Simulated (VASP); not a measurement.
# Settings for BeTe: energy along a vibration (SMASS = -2)

BeTe, atoms displaced along the mode, 2 atoms in the cell. PBE, energy along a line of displacements; PAW potentials Te, Be (PBE set). VASP 6.6.1.

Wanted: harmonic frequency within 1 %.

Mode: optical mode at Gamma along [111].

POSCAR of the starting run:
```
BeTe
1.0
    0.0000000000      2.7700000000      2.7700000000
    2.7700000000      0.0000000000      2.7700000000
    2.7700000000      2.7700000000      0.0000000000
Te Be
1 1
Direct
    0.2494500032      0.2494500032      0.2494500032
    0.0077871912      0.0077871912      0.0077871912

    0.0007617456   0.0007617456   0.0007617456
   -0.0107852598  -0.0107852598  -0.0107852598
```

The series start from k mesh: 5 × 5 × 5; Cutoff (eV): 330; Step along the mode (Å): 0.02; Electronic threshold (eV): 1e-7; Precision and projection: Accurate, reciprocal space. Each series keeps the choices made before it, and each single choice may use up half of a tolerance.

## k mesh

| k mesh | Harmonic frequency (THz) | Time (s) |
|---|---|---|
| 2 × 2 × 2 | 15.57 | 5.8 |
| 3 × 3 × 3 | 15.2 | 6.6 |
| 4 × 4 × 4 | 15.06 | 9.3 |
| 5 × 5 × 5 | 15 | 12 |
| 6 × 6 × 6 | 14.98 | 22 |
| 8 × 8 × 8 (reference) | 14.98 | 41 |

Chosen: 4 × 4 × 4, the loosest value from which every tighter one stays within half of the tolerance.

## Cutoff (eV)

| Cutoff (eV) | Harmonic frequency (THz) | Time (s) |
|---|---|---|
| 180 | 15.01 | 6.4 |
| 220 | 15.05 | 7.5 |
| 250 | 15.06 | 7.6 |
| 290 | 15.05 | 9.9 |
| 330 | 15.06 | 9.3 |
| 380 (reference) | 15.06 | 14 |

Chosen: 180.

## Step along the mode (Å)

| Step along the mode (Å) | Harmonic frequency (THz) | Time (s) |
|---|---|---|
| 0.08 | 14.98 | 7.5 |
| 0.04 | 15.01 | 6.7 |
| 0.02 | 15.01 | 6.4 |
| 0.01 (reference) | 15 | 6.1 |

Chosen: 0.08.

## Electronic threshold (eV)

| Electronic threshold (eV) | Harmonic frequency (THz) | Time (s) |
|---|---|---|
| 0.001 | 14.98 | 5.4 |
| 0.0001 | 14.98 | 5.8 |
| 1e-5 | 14.98 | 6.0 |
| 1e-6 | 14.98 | 7.1 |
| 1e-7 | 14.98 | 7.5 |
| 1e-8 (reference) | 14.98 | 8.9 |

Chosen: 0.001.

## Precision and projection

| Precision and projection | Harmonic frequency (THz) | Time (s) |
|---|---|---|
| Accurate, reciprocal space | 14.98 | 5.4 |
| Normal, reciprocal space | 14.98 | 4.4 |
| Normal, Auto | 14.98 | 5.2 |

Chosen: Normal, reciprocal space; it saves 1.0 s, which is within the noise of a shared host, so Accurate, reciprocal space would do as well.

## All choices together

| Input | Harmonic frequency (THz) | Time (s) |
|---|---|---|
| defaults on a coarse mesh (naive) | 14.69 | 1.5 |
| chosen settings | 14.98 | 4.4 |
| reference settings throughout | 14.98 | 64 |

The tolerance is met.

## The input

INCAR:
```
GGA      = PE             # functional
PREC     = Normal         # precision mode
ENCUT    = 180            # plane-wave cutoff, eV
EDIFF    = 0.001          # SCF threshold, eV
ALGO     = Normal         # electronic algorithm
LREAL    = False          # projectors in reciprocal space
LASPH    = True           # aspherical terms in the spheres
ISMEAR   = 0              # smearing method
SIGMA    = 0.03           # smearing width, eV
ISYM     = 0            
LWAVE    = False          # write WAVECAR
LCHARG   = False          # write CHGCAR
IBRION   = 0              # ionic algorithm
SMASS    = -2           
POTIM    = 1              # step
NSW      = 9              # ionic steps
NELMIN   = 4            
KPAR     = 2             
```

KPOINTS:
```
Automatic mesh
0
Gamma
  4 4 4
  0 0 0
```

POSCAR:
```
BeTe
1.0
    0.0000000000      2.7700000000      2.7700000000
    2.7700000000      0.0000000000      2.7700000000
    2.7700000000      2.7700000000      0.0000000000
Te Be
1 1
Direct
    0.2478000128      0.2478000128      0.2478000128
    0.0311487648      0.0311487648      0.0311487648

    0.0030469823   0.0030469823   0.0030469823
   -0.0431410392  -0.0431410392  -0.0431410392
```

Commands:
```
cat potpaw_PBE.64/Te/POTCAR potpaw_PBE.64/Be/POTCAR > POTCAR
mpirun -np 2 vasp_std > vasp.out
```

The chosen input took VASP 6.6.1 4.4 s on 2 cores (AMD EPYC 9R45 (Zen 5)), a shared host.
